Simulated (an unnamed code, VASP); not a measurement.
**MnSe: VASP beside the unnamed code**

One calculation is typed for both programs; each brings its own data sets. How far apart do they land? The cell is taken from a series of runs on this material, whose earlier steps may have relaxed, scaled, displaced or heated it; both programs get it as it stands.

Main program and level: unnamed code; plane waves, with VASP 6.6.1 beside it; PBEsol.

**1. Starting point**

The structure is cubic, space group Fm-3m (No. 225). Conventional cell: a = 5.251 Å, b = 5.251 Å, c = 5.251 Å, α = 90.00°, β = 90.00°, γ = 90.00°. Nearest to Mn lie 6 Se at 2.63 Å. Nearest to Se lie 6 Mn at 2.63 Å. Farther neighbours and most contacts between anions are not listed.

Structure file:

```xyz
2
Lattice="0.0000 2.6253 2.6253 2.6253 0.0000 2.6253 2.6253 2.6253 0.0000" Properties=species:S:1:pos:R:3 pbc="T T T"
Mn    0.0000    0.0000    0.0000
Se    2.6253    2.6253    2.6253
```

**2. VASP: relaxation of cell and atoms, PBEsol**

The relaxed volume is the usual yardstick between codes: in a stiff, nearly cubic crystal its relative difference is about their pressure difference at one cell divided by the bulk modulus.

Lines of VASP's logs that name or quote its potential files are left out.

Input file INCAR:

```
SYSTEM = MnSe
PREC = Accurate ; ENCUT = 600
EDIFF = 1E-6 ; ISMEAR = 0
SIGMA = 0.1 ; LREAL = .FALSE.
LASPH = .TRUE. ; NELM = 150
ALGO = Normal ; ISIF = 3
LWAVE = .FALSE. ; LCHARG = .FALSE.
ISPIN = 2 ; MAGMOM = 4.39 0
LORBIT = 11 ; LMAXMIX = 4
GGA = PS ; IBRION = 2
NSW = 100 ; EDIFFG = -0.005
```

Input file POSCAR:

```
MnSe
1.0
    0.0000000000      2.6252642128      2.6252642128
    2.6252642128      0.0000000000      2.6252642128
    2.6252642128      2.6252642128      0.0000000000
Mn Se
1 1
Direct
    0.0000000000      0.0000000000      0.0000000000
    0.5000000000      0.5000000000      0.5000000000
```

Input file KPOINTS:

```
regular mesh
0
G
  12 12 12
  0 0 0
```

The projector-augmented-wave data sets are Mn_pv and Se (PBE family, release 64).

Launch:

```bash
mpirun -np 1 vasp_std > vasp.out
```

Numbers of over 12 decimals in the logs are rounded to 6 here.

The program printed:

```text
[banner, memory and clock lines left out]
POSCAR found type information on POSCAR MnSe
 POSCAR found :  2 types and       2 ions
|                                                                             |
|                                                                             |
|     You enforced a specific xc type in the INCAR file but a different       |
|     [... a line on the potential file left out ...]
|     I HOPE YOU KNOW WHAT YOU ARE DOING!                                     |
|                                                                             |

 LDA part: xc-table for (Slater+PW92), standard interpolation
 POSCAR, INCAR and KPOINTS ok, starting setup
 FFT: planning ... GRIDC
 FFT: planning ... GRID_SOFT
 FFT: planning ... GRID
 WAVECAR not read
 entering main loop
N       E                     dE             d eps       ncg     rms          rms(c)
DAV:   1     0.148774442624E+03    0.14877E+03   -0.11513E+04  4336   0.145E+03
DAV:   2    -0.880725010740E+01   -0.15758E+03   -0.15130E+03  4635   0.357E+02
DAV:   3    -0.149799480413E+02   -0.61727E+01   -0.61193E+01  5342   0.769E+01
DAV:   4    -0.150466899438E+02   -0.66742E-01   -0.66727E-01  4917   0.818E+00
DAV:   5    -0.150476088668E+02   -0.91892E-03   -0.91891E-03  5525   0.983E-01    0.101E+01
DAV:   6    -0.141581150089E+02    0.88949E+00   -0.73691E+00  4461   0.366E+01    0.875E+00
DAV:   7    -0.140596893651E+02    0.98426E-01   -0.10086E+00  4398   0.163E+01    0.469E+00
DAV:   8    -0.140594096891E+02    0.27968E-03   -0.32639E-02  4901   0.162E+00    0.260E+00
DAV:   9    -0.140526342059E+02    0.67755E-02   -0.12142E-02  5170   0.144E+00    0.449E-01
DAV:  10    -0.140542079384E+02   -0.15737E-02   -0.41078E-03  4628   0.763E-01    0.116E-01
DAV:  11    -0.140541220245E+02    0.85914E-04   -0.41139E-04  5186   0.162E-01    0.645E-02
DAV:  12    -0.140541412220E+02   -0.19197E-04   -0.10397E-04  4607   0.105E-01    0.380E-02
DAV:  13    -0.140541426002E+02   -0.13782E-05   -0.52063E-06  4852   0.263E-02    0.204E-02
DAV:  14    -0.140541435965E+02   -0.99639E-06   -0.14411E-06  3506   0.133E-02
   1 F= -.14054144E+02 E0= -.14051180E+02  d E =-.140541E+02  mag=     4.3363
       N       E                     dE             d eps       ncg     rms          rms(c)
DAV:   1    -0.140878018218E+02   -0.33659E-01   -0.48850E-01  4334   0.104E+01    0.172E+00
DAV:   2    -0.140607392519E+02    0.27063E-01   -0.15774E-01  4327   0.651E+00    0.154E+00
DAV:   3    -0.140557013472E+02    0.50379E-02   -0.12182E-02  4398   0.192E+00    0.363E-01
DAV:   4    -0.140550608127E+02    0.64053E-03   -0.24172E-03  4530   0.297E-01    0.191E-01
DAV:   5    -0.140548806899E+02    0.18012E-03   -0.59124E-04  4551   0.291E-01    0.879E-02
DAV:   6    -0.140548569152E+02    0.23775E-04   -0.44867E-05  4803   0.672E-02    0.346E-02
DAV:   7    -0.140548558027E+02    0.11124E-05   -0.87600E-06  4831   0.337E-02    0.129E-02
DAV:   8    -0.140548555174E+02    0.28528E-06   -0.11256E-06  3184   0.775E-03
   2 F= -.14054856E+02 E0= -.14052116E+02  d E =-.711921E-03  mag=     4.3093
[... lines that VASP prints between these steps are left out, but for these:]
 reached required accuracy - stopping structural energy minimisation
```

Hardware: 1 MPI rank of an x86-64 processor (model not recorded), shared host.

From OUTCAR (step 2):

```text
 ion  position               nearest neighbor table
   1  0.000  0.000  0.000-   2 2.63   2 2.63   2 2.63   2 2.63   2 2.63   2 2.63
   2  0.500  0.500  0.500-   1 2.63   1 2.63   1 2.63   1 2.63   1 2.63   1 2.63

The overall configuration has the point symmetry O_h .

----------------------------------------------------------------------------------------

  volume of cell :      36.1867

  direct lattice vectors                    reciprocal lattice vectors
     0.000000000  2.625264213  2.625264213    -0.190457021  0.190457021  0.190457021
     2.625264213  0.000000000  2.625264213     0.190457021 -0.190457021  0.190457021
     2.625264213  2.625264213  0.000000000     0.190457021  0.190457021 -0.190457021

 Following reciprocal coordinates:
            Coordinates               Weight
  0.000000  0.000000  0.000000      1.000000
  0.083333  0.000000  0.000000      8.000000
  0.166667  0.000000  0.000000      8.000000
  0.250000  0.000000  0.000000      8.000000
  0.333333  0.000000  0.000000      8.000000
  0.416667  0.000000  0.000000      8.000000
  0.500000  0.000000  0.000000      4.000000
  0.083333  0.083333  0.000000      6.000000
  0.166667  0.083333  0.000000     24.000000
  0.250000  0.083333  0.000000     24.000000
  0.333333  0.083333  0.000000     24.000000
  0.416667  0.083333  0.000000     24.000000
  0.500000  0.083333  0.000000     24.000000
 -0.416667  0.083333  0.000000     24.000000
 -0.333333  0.083333  0.000000     24.000000
 -0.250000  0.083333  0.000000     24.000000
[...]
14      12.6980      0.00000
     15      13.8699      0.00000

 k-point    13 :       0.5000    0.0833    0.0000
  band No.  band energies     occupation
      1     -39.4930      1.00000
      2     -39.4836      1.00000
      3     -39.4833      1.00000
      4      -6.9059      1.00000
      5      -0.0331      1.00000
      6       3.1357      1.00000
      7       3.3120      1.00000
      8       7.5798      0.00000
      9       7.7076      0.00000
     10       7.8771      0.00000
     11       9.4065      0.00000
     12       9.7254      0.00000
     13      10.6925      0.00000
     14      12.6117      0.00000
     15      13.2711      0.00000

 k-point    14 :      -0.4167    0.0833    0.0000
  band No.  band energies     occupation
      1     -39.4927      1.00000
      2     -39.4837      1.00000
      3     -39.4831      1.00000
      4      -6.9471      1.00000
      5       0.0581      1.00000
      6       3.1661      1.00000
      7       3.3220      1.00000
      8       7.6212      0.00000
      9       7.6223      0.00000
     10       7.8382      0.00000
     11       9.2490      0.00000
     12      10.0360      0.00000
     13      10.5094      0.00000
     14      13.0131      0.00000
     15      13.0466      0.00000

 k-point    15 :      -0.3333    0.0833    0.0000
  band No.  band energies     occupation
      1     -39.4911      1.00000
      2     -39.4836      1.00000
      3     -39.4828      1.00000
      4      -7.2012      1.00000
      5       0.6588      1.00000
      6       3.3582      1.00000
      7       3.4843      1.00000
      8       7.4190      0.00000
      9       7.4205      0.00000
     10       7.7301      0.00000
     11       8.8989      0.00000
     12       9.9200      0.00000
     13      10.8548      0.00000
     14      13.4023      0.00000
     15      13.6380      0.00000

 [... further k-points ...]

------------------------ aborting loop because EDIFF is reached ----------------------------------------

  FORCE on cell =-STRESS in cart. coord.  units (eV):
  Direction    XX          YY          ZZ          XY          YZ          ZX
  --------------------------------------------------------------------------------------
  augment    92.95984    92.95984    92.95984    -0.00003    -0.00003    -0.00003
  -------------------------------------------------------------------------------------
  Total        0.0058265      0.0058265      0.0058265     -0.0000000     -0.0000000      0.0000000
  in kB        0.2607154      0.2607154      0.2607154     -0.0000000     -0.0000000      0.0000000
  external PRESSURE =       0.2607154 kB  Pullay stress =       0.0000000 kB

 VOLUME and BASIS-vectors are now :
 -----------------------------------------------------------------------------
  energy-cutoff  :      600.00
  volume of cell :       35.81
      direct lattice vectors                 reciprocal lattice vectors
     0.000000000  2.616024276  2.616024276    -0.191129725  0.191129725  0.191129725
     2.616024276  0.000000000  2.616024276     0.191129725 -0.191129725  0.191129725
     2.616024276  2.616024276 -0.000000000     0.191129725  0.191129725 -0.191129725

 POSITION                                       TOTAL-FORCE (eV/Angst)
 -----------------------------------------------------------------------------------
      2.61602      2.61602     -0.00000         0.000000      0.000000      0.000000
      2.61602      2.61602      2.61602        -0.000000     -0.000000     -0.000000
 -----------------------------------------------------------------------------------
    total drift:                                0.000000      0.000000      0.000000

  FREE ENERGIE OF THE ION-ELECTRON SYSTEM (eV)
  ---------------------------------------------------
  free  energy   TOTEN  =       -14.0548555174 eV

  energy  without entropy=      -14.0493764719  energy(sigma->0) =      -14.05211599

 reached required accuracy - stopping structural energy minimisation

 total charge
# of ion       s       p       d       tot
------------------------------------------
    1        0.242   6.191   5.001  11.435
    2        1.449   2.399   0.052   3.900
--------------------------------------------------
tot          1.692   8.590   5.053  15.335

 magnetization (x)
# of ion       s       p       d       tot
------------------------------------------
    1        0.056   0.045   3.858   3.959
    2        0.024   0.021   0.018   0.064
--------------------------------------------------
tot          0.080   0.066   3.876   4.023

[... 9 further parts left out ...]
```

[end of part 1 of 2]

[Lines on the potential files, build, host, timing and source positions are cut from VASP's logs without a mark.]

[Logs are printed without paths, hosts, clocks, repeated set-up lines and the standing remarks that a program may print on its own settings, such as how far it seeks lower states.]

[Hosts, paths, dates, database ids (printed as entryN), source tags and the programs' standing remarks are cut or masked in the printed files.]

[VASP runs that did not converge can be left out without a line of their own.]
